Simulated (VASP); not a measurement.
# ZrIn3 (I4/mmm) in VASP: notebook

The runs below take ZrIn3 through single point, with PBE.

Program: VASP 6.6.1. These are calculated values, not measurements. Logs are shortened: lines on timing, memory, paths and dates and some standing lists are left out, and cuts for length are marked.

## Step 1: Starting point

It takes space group I4/mmm (No. 139, tetragonal). Conventional cell: a = 4.263 Å, b = 4.263 Å, c = 9.870 Å, α = 90.00°, β = 90.00°, γ = 90.00°. In (site symmetry 4/mmm) is surrounded by 4 Zr at 3.01 Å and 8 In at 3.26 Å. In (site symmetry -4m2) is surrounded by 8 In at 3.01 to 3.26 Å and 4 Zr at 3.26 Å. Zr (site symmetry 4/mmm) has 12 In at 3.01 to 3.26 Å as nearest neighbours.

The cell comes from a database or a generator and needn't be the stable form of this composition.

## Step 2: Single point, PBE

INCAR reads:

```
SYSTEM = ZrIn3
PREC = Accurate
ENCUT = 400
EDIFF = 1E-6
ISMEAR = 0
SIGMA = 0.2
LREAL = .False.
LASPH = .False.
NELM = 100
ALGO = Normal
ISIF = 2
LWAVE = .False.
LCHARG = .False.
GGA = PE
ADDGRID = .False.
```

KPOINTS reads:

```
regular mesh
0
Gamma
  4 4 4
  0 0 0
```

POSCAR reads:

```
ZrIn3
1.0
   -2.1315156524      2.1315156524      4.9351089077
    2.1315156524     -2.1315156524      4.9351089077
    2.1315156524      2.1315156524     -4.9351089077
In Zr
3 1
Direct
    0.5000000000      0.5000000000      0.0000000000
    0.7500000000      0.2500000000      0.5000000000
    0.2500000000      0.7500000000      0.5000000000
    0.0000000000      0.0000000000      0.0000000000
```

Potentials or basis: VASP PAW PBE potentials, release 64 (In, Zr_sv).

Launch:

```bash
$ cat potpaw_PBE.64/In/POTCAR potpaw_PBE.64/Zr_sv/POTCAR > POTCAR
$ mpirun -np 1 vasp_std > vasp.out
```

OUTCAR:

```text
SYSTEM = ZrIn3
   PREC = Accurate
   ENCUT = 400
   EDIFF = 1E-6
   ISMEAR = 0
   LREAL = .False.
   LASPH = .False.
   NELM = 100
   ISIF = 2
   GGA = PE

 Found     13 irreducible k-points:

 Following reciprocal coordinates:
            Coordinates               Weight
  0.000000  0.000000  0.000000      1.000000
  0.250000  0.000000  0.000000      8.000000
  0.500000  0.000000  0.000000      4.000000
  0.250000  0.250000  0.000000      8.000000
  0.500000  0.250000 -0.000000     16.000000
 -0.250000  0.250000  0.000000      4.000000
   k-points           NKPTS =     13   k-points in BZ     NKDIM =     13   number of bands    NBANDS=     14
   number of dos      NEDOS =    301   number of ions     NIONS =      4
   total plane-waves  NPLWV =  64000
   dimension x,y,z NGX =    40 NGY =   40 NGZ =   40
   dimension x,y,z NGXF=    80 NGYF=   80 NGZF=   80
   ions per type =               3   1
   NGX,Y,Z   is equivalent  to a cutoff of  11.50, 11.50, 11.50 a.u.
   NGXF,Y,Z  is equivalent  to a cutoff of  23.00, 23.00, 23.00 a.u.
 SYSTEM =  ZrIn3
   PREC   = accura    normal or accurate (medium, high low for compatibility)
   ISTART =      0    job   : 0-new  1-cont  2-samecut
   ICHARG =      2    charge: 1-file 2-atom 10-const
   ISPIN  =      1    spin polarized calculation?
   LNONCOLLINEAR =      F non collinear calculations
   LSORBIT =      F    spin-orbit coupling
   LASPH  =      F    aspherical Exc in radial PAW
   ENCUT  =  400.0 eV  29.40 Ry    5.42 a.u.   9.43  9.43  9.43*2*pi/ulx,y,z
   NELM   =    100;   NELMIN=  2; NELMDL= -5     # of ELM steps
   EDIFF  = 0.1E-05   stopping-criterion for ELM
   LREAL  =      F    real-space projection
   EDIFFG = 0.1E-04   stopping-criterion for IOM
   NSW    =      0    number of steps for IOM
   IBRION =     -1    ionic relax: 0-MD 1-quasi-New 2-CG
   NFREE  =      0    steps in history (QN), initial steepest desc. (CG)
   ISIF   =      2    stress and relaxation
   ISYM   =      2    0-nonsym 1-usesym 2-fastsym
   POTIM  = 0.5000    time-step for ionic-motion
   TEBEG  =    0.0;   TEEND  =   0.0 temperature during run
   PSTRESS=    0.0 pullay stress
   NELECT =      21.0000    total number of electrons
   NUPDOWN=      -1.0000    fix difference up-down
   EMIN   =  10.00;   EMAX   =-10.00  energy-range for DOS
   EFERMI =   0.00;   METHOD = LEGACY
   ISMEAR =     0;   SIGMA  =   0.20  broadening in eV -4-tet -1-fermi 0-gaus
   EFERMI_NEDOS =   21; number of points for ismear=-14 and -15
   IALGO  =     38    algorithm
   IMIX   =      4    mixing-type and parameters
     AMIX     =   0.40;   BMIX     =  1.00
     AMIX_MAG =   1.60;   BMIX_MAG =  1.00
  volume/ion in A,a.u.               =      22.42       151.31
  Fermi-wavevector in a.u.,A,eV,Ry     =   1.009028  1.906787 13.852609  1.018138
  Thomas-Fermi vector in A             =   2.141931
   LORBIT       =      0    0 simple, 1 ext, 2 COOP (PROOUT), +10 PAW based schemes
   GGA     = PE    functional components
   LHFCALC =     F    Hartree Fock is set to
   AEXX    =    0.0000 exact exchange contribution
   IVDW    =     0    specifies the selected vdW correction
   LEPSILON=     F    determine dielectric tensor
   LRPA    =     F    only Hartree local field effects (RPA)
 non-spin polarized calculation
 Gauss-broadening in eV      SIGMA  =   0.20
  energy-cutoff  :      400.00
  volume of cell :       89.69
 maximum number of plane-waves:      1643
 NGX is ok and might be reduce to    40
   NGX = 19   NGY = 19   NGZ = 19

 number of electron      21.0000000 magnetization

 Free energy of the ion-electron system (eV)
  ---------------------------------------------------
  ext. energy  EPLUGINS =         0.00000000
  ---------------------------------------------------
  free energy    TOTEN  =       -17.08974403 eV

  energy without entropy =      -17.05846033  energy(sigma->0) =      -17.07410218

 E-fermi :   6.8716     XC(G=0): -10.6531

 val. band max:        6.8200531884   @ k =   0.5000   0.5000   0.5000
 cond. band min:       6.9368236526   @ k =   0.2500   0.0000   0.0000
 fundamental gap:      0.1167704642
 Fermi energy:         6.8716355744

 k-point     1 :       0.0000    0.0000    0.0000
  band No.  band energies     occupation
      1     -42.0882      2.00000
      2     -20.1592      2.00000
      3     -20.1592      2.00000
      4     -20.0785      2.00000
      5      -2.6173      2.00000
      6       3.3298      2.00000
      7       4.4427      2.00000
      8       5.8212      2.00000
      9       5.8212      2.00000
     10       5.8528      2.00000
     11       7.0958      0.11302
     12       8.3994      0.00000
     13       8.9654      0.00000
     14       8.9654      0.00000

 k-point     2 :       0.2500    0.0000    0.0000
  band No.  band energies     occupation
      1     -42.0878      2.00000
      2     -20.1747      2.00000
      3     -20.1504      2.00000
      4     -20.0768      2.00000
      5      -1.9285      2.00000
      6       2.5192      2.00000
      7       3.5678      2.00000
      8       4.8536      2.00000
      9       5.8958      2.00000
     10       6.1774      2.00000
     11       6.9368      0.64483
     12       8.0795      0.00000
     13       9.1322      0.00000
     14       9.5606      0.00000

 k-point     3 :       0.5000    0.0000    0.0000
  band No.  band energies     occupation
      1     -42.0875      2.00000
      2     -20.1902      2.00000
      3     -20.1416      2.00000
      4     -20.0751      2.00000
      5      -0.1163      2.00000
      6       0.1604      2.00000
      7       3.5451      2.00000
      8       3.5974      2.00000
      9       5.8212      2.00000
     10       6.6350      1.90567
     11       7.5184      0.00000
     12       8.7143      0.00000
     13       9.5060      0.00000
     14       9.6313      0.00000

 k-point     4 :       0.2500    0.2500    0.0000
  band No.  band energies     occupation
      1     -42.0869      2.00000
      2     -20.1745      2.00000
      3     -20.1665      2.00000
      4     -20.0757      2.00000
      5      -1.0704      2.00000
      6       1.9623      2.00000
      7       3.0076      2.00000
      8       4.2887      2.00000
      9       5.8174      2.00000
     10       5.8663      2.00000
     11       6.6254      1.91836
     12       8.6231      0.00000
     13       8.7713      0.00000
     14       9.8494      0.00000

 k-point     5 :       0.5000    0.2500   -0.0000
  band No.  band energies     occupation
      1     -42.0860      2.00000
      2     -20.1900      2.00000
      3     -20.1658      2.00000
      4     -20.0731      2.00000
      5       0.1907      2.00000
      6       0.9976      2.00000
      7       2.7806      2.00000
      8       4.4559      2.00000
      9       5.1866      2.00000
     10       5.8882      2.00000
     11       6.2161      2.00000
     12       8.1673      0.00000
     13       8.9221      0.00000
     14       9.0240      0.00000

 k-point     6 :      -0.2500    0.2500    0.0000
  band No.  band energies     occupation
      1     -42.0869      2.00000
      2     -20.1741      2.00000
      3     -20.1660      2.00000
      4     -20.0742      2.00000
      5      -1.4653      2.00000
      6       3.2911      2.00000
      7       3.6762      2.00000
      8       4.0349      2.00000
      9       5.0749      2.00000
     10       5.5509      2.00000
     11       5.9640      2.00000
     12       8.9717      0.00000
     13       9.3698      0.00000
     14       9.4303      0.00000

 [... further k-points ...]

------------------------ aborting loop because EDIFF is reached ----------------------------------------

  FORCE on cell =-STRESS in cart. coord.  units (eV):
  Direction    XX          YY          ZZ          XY          YZ          ZX
  --------------------------------------------------------------------------------------
  -------------------------------------------------------------------------------------
  Total        0.9541364      0.9541364      1.4303398      0.0000000      0.0000000      0.0000000
  in kB       17.0446181     17.0446181     25.5514771      0.0000000      0.0000000      0.0000000
  external PRESSURE =      19.8802378 kB  Pullay stress =       0.0000000 kB

 VOLUME and BASIS-vectors are now :
 -----------------------------------------------------------------------------
  energy-cutoff  :      400.00
  volume of cell :       89.69
      direct lattice vectors                 reciprocal lattice vectors
    -2.131515652  2.131515652  4.935108908     0.000000000  0.234574867  0.101314887
     2.131515652 -2.131515652  4.935108908     0.234574867  0.000000000  0.101314887
     2.131515652  2.131515652 -4.935108908     0.234574867  0.234574867  0.000000000

 POSITION                                       TOTAL-FORCE (eV/Angst)
 -----------------------------------------------------------------------------------
      0.00000      0.00000      4.93511         0.000000      0.000000     -0.000000
      0.00000      2.13152      2.46755        -0.000000     -0.000000      0.000000
      2.13152      0.00000      2.46755         0.000000      0.000000     -0.000000
      0.00000      0.00000      0.00000         0.000000      0.000000     -0.000000
 -----------------------------------------------------------------------------------
    total drift:                               -0.000000     -0.000000      0.000000

  FREE ENERGIE OF THE ION-ELECTRON SYSTEM (eV)
  ---------------------------------------------------
  free  energy   TOTEN  =       -17.0897440290 eV

  energy  without entropy=      -17.0584603295  energy(sigma->0) =      -17.07410218
```

Run time: 11 s. Hardware: 1 thread of Intel Xeon Platinum 8488C (Sapphire Rapids), shared host; peak memory 0.23 GiB.

These settings aren't checked as converged: the numbers below hold their error.

Results:

```
Free energy            : -17.0897 eV
Pressure               : 2.0 GPa
Band gap on the k mesh : none (metal or under the smearing width)
```

Caveat: the k mesh is coarse (spacing up to 0.52 Å⁻¹), so the values aren't converged.

## Step 3: Single point, PBE

INCAR reads:

```
SYSTEM = ZrIn3
PREC = Normal
ENCUT = 400
EDIFF = 1E-4
ISMEAR = 0
SIGMA = 0.2
LREAL = Auto
LASPH = .True.
NELM = 100
ALGO = Normal
ISIF = 2
LWAVE = .False.
LCHARG = .False.
GGA = PE
ADDGRID = .False.
```

KPOINTS is that of step 2.

POSCAR is that of step 2.

Potentials or basis: VASP PAW PBE potentials, release 64 (In, Zr_sv).

Launch:

```bash
$ cat potpaw_PBE.64/In/POTCAR potpaw_PBE.64/Zr_sv/POTCAR > POTCAR
$ mpirun -np 1 vasp_std > vasp.out
```

It took 9.2 s on 1 thread of Intel Xeon Platinum 8488C (Sapphire Rapids), shared host; peak memory 0.16 GiB.

The run converged, but some of its settings lie outside the range that counts as converged, so its numbers aren't taken as properties of the crystal.

Results:

```
Free energy            : -17.0936 eV
Pressure               : 2.1 GPa
Band gap on the k mesh : none (metal or under the smearing width)
```

Caveat: the k mesh is coarse (spacing up to 0.52 Å⁻¹), so the values aren't converged.

## Step 4: Single point, PBE

INCAR reads:

```
SYSTEM = ZrIn3
PREC = Accurate
ENCUT = 500
EDIFF = 1E-6
ISMEAR = 0
SIGMA = 0.2
LREAL = .False.
LASPH = .True.
NELM = 100
ALGO = Normal
ISIF = 2
LWAVE = .False.
LCHARG = .False.
GGA = PE
ADDGRID = .False.
```

KPOINTS is that of step 3.

POSCAR is that of step 3.

Launch:

```bash
$ cat potpaw_PBE.64/In/POTCAR potpaw_PBE.64/Zr_sv/POTCAR > POTCAR
$ mpirun -np 1 vasp_std > vasp.out
```

Run time: 17 s. Hardware: 1 thread of Intel Xeon Platinum 8488C (Sapphire Rapids), shared host; peak memory 0.26 GiB.

These settings aren't checked as converged: the numbers below hold their error.

What came out:

```yaml
Free_energy: -17.0902 eV
Pressure: 2.0 GPa
Band_gap_on_the_k_mesh: none (metal or under the smearing width)
```

Caveat: the k mesh is coarse (spacing up to 0.52 Å⁻¹), so the values aren't converged.

## Step 5: Single point, PBE

Changes to INCAR since step 4:

```diff
@@ -2,3 +2,3 @@
 PREC = Accurate
-ENCUT = 500
+ENCUT = 350
 EDIFF = 1E-6
```

KPOINTS reads:

```
regular mesh
0
Gamma
  5 5 5
  0 0 0
```

POSCAR is that of step 4.

Launch:

```bash
$ cat potpaw_PBE.64/In/POTCAR potpaw_PBE.64/Zr_sv/POTCAR > POTCAR
$ mpirun -np 1 vasp_std > vasp.out
```

Run time: 12 s. Hardware: 1 thread of Intel Xeon Platinum 8488C (Sapphire Rapids), shared host; peak memory 0.2 GiB.

These settings aren't checked as converged: the numbers below hold their error.

Results:

* Free energy: -17.0702 eV
* Pressure: 1.9 GPa
* Band gap on the k mesh: none (metal or under the smearing width)

Caveat: the k mesh is coarse (spacing up to 0.42 Å⁻¹), so the values aren't converged.

## Step 6: Single point, PBE

Changes to INCAR since step 5:

```diff
@@ -2,3 +2,3 @@
 PREC = Accurate
-ENCUT = 350
+ENCUT = 600
 EDIFF = 1E-6
```

KPOINTS reads:

```
regular mesh
0
Gamma
  4 4 4
  0 0 0
```

POSCAR is that of step 5.

Potentials or basis: VASP PAW PBE potentials, release 64 (In, Zr_sv).

Launch:

```bash
$ cat potpaw_PBE.64/In/POTCAR potpaw_PBE.64/Zr_sv/POTCAR > POTCAR
$ mpirun -np 1 vasp_std > vasp.out
```

OUTCAR:

```text
SYSTEM = ZrIn3
   PREC = Accurate
   ENCUT = 600
   EDIFF = 1E-6
   ISMEAR = 0
   LREAL = .False.
   LASPH = .True.
   NELM = 100
   ISIF = 2
   GGA = PE

 Found     13 irreducible k-points:

 Following reciprocal coordinates:
            Coordinates               Weight
  0.000000  0.000000  0.000000      1.000000
  0.250000  0.000000  0.000000      8.000000
  0.500000  0.000000  0.000000      4.000000
  0.250000  0.250000  0.000000      8.000000
  0.500000  0.250000 -0.000000     16.000000
 -0.250000  0.250000  0.000000      4.000000
[... 182 lines left out ...]
  Direction    XX          YY          ZZ          XY          YZ          ZX
  --------------------------------------------------------------------------------------
  -------------------------------------------------------------------------------------
  Total        0.9675497      0.9675497      1.4464541      0.0000000      0.0000000      0.0000000
  in kB       17.2842309     17.2842309     25.8393414      0.0000000      0.0000000      0.0000000
  external PRESSURE =      20.1359344 kB  Pullay stress =       0.0000000 kB

 VOLUME and BASIS-vectors are now :
 -----------------------------------------------------------------------------
  energy-cutoff  :      600.00
  volume of cell :       89.69
      direct lattice vectors                 reciprocal lattice vectors
    -2.131515652  2.131515652  4.935108908     0.000000000  0.234574867  0.101314887
     2.131515652 -2.131515652  4.935108908     0.234574867  0.000000000  0.101314887
     2.131515652  2.131515652 -4.935108908     0.234574867  0.234574867  0.000000000

 POSITION                                       TOTAL-FORCE (eV/Angst)
 -----------------------------------------------------------------------------------
      0.00000      0.00000      4.93511         0.000000     -0.000000      0.000000
      0.00000      2.13152      2.46755         0.000000      0.000000     -0.000000
      2.13152      0.00000      2.46755        -0.000000     -0.000000      0.000000
      0.00000      0.00000      0.00000         0.000000     -0.000000      0.000000
 -----------------------------------------------------------------------------------
    total drift:                                0.000000     -0.000000     -0.000000

  FREE ENERGIE OF THE ION-ELECTRON SYSTEM (eV)
  ---------------------------------------------------
  free  energy   TOTEN  =       -17.0900639450 eV

  energy  without entropy=      -17.0587586642  energy(sigma->0) =      -17.07441130
```

OSZICAR:

```text
N       E                     dE             d eps       ncg     rms          rms(c)
DAV:   1     0.152190230065E+03    0.15219E+03   -0.94014E+03   364   0.140E+03
DAV:   2    -0.730892032409E+01   -0.15950E+03   -0.15774E+03   436   0.298E+02
DAV:   3    -0.173865649450E+02   -0.10078E+02   -0.10024E+02   650   0.652E+01
DAV:   4    -0.178631994455E+02   -0.47663E+00   -0.47568E+00   520   0.115E+01
DAV:   5    -0.178705474272E+02   -0.73480E-02   -0.73477E-02   546   0.149E+00    0.112E+01
DAV:   6    -0.172202782153E+02    0.65027E+00   -0.31436E+00   444   0.961E+00    0.484E+00
DAV:   7    -0.171287179081E+02    0.91560E-01   -0.17640E-01   488   0.246E+00    0.233E+00
DAV:   8    -0.170909320899E+02    0.37786E-01   -0.47012E-02   438   0.142E+00    0.394E-01
DAV:   9    -0.170902852353E+02    0.64685E-03   -0.55967E-03   528   0.437E-01    0.187E-01
DAV:  10    -0.170900682722E+02    0.21696E-03   -0.11090E-03   478   0.223E-01    0.710E-02
DAV:  11    -0.170900641889E+02    0.40833E-05   -0.66965E-05   442   0.570E-02    0.223E-02
DAV:  12    -0.170900639450E+02    0.24396E-06   -0.76781E-06   490   0.197E-02
   1 F= -.17090064E+02 E0= -.17074411E+02  d E =-.313053E-01
```

It took 24 s on 1 thread of Intel Xeon Platinum 8488C (Sapphire Rapids), shared host; peak memory 0.31 GiB.

These settings aren't checked as converged: the numbers below hold their error.

Results:

```yaml
Free_energy: -17.0901 eV
Pressure: 2.0 GPa
Band_gap_on_the_k_mesh: none (metal or under the smearing width)
```

Caveat: the k mesh is coarse (spacing up to 0.52 Å⁻¹), so the values aren't converged.

## Step 7: The reference run

An earlier run on the cell as given: functional PBE; potentials or basis VASP PAW PBE potentials, release 64 (In_d, Zr_sv); cutoff 520 eV; k mesh 9 × 9 × 9; occupations fermi-dirac, width 0.05 eV; no spin polarisation.

- Pressure: 1.6 GPa
- Band gap on the k mesh: none (metal or under the smearing width)
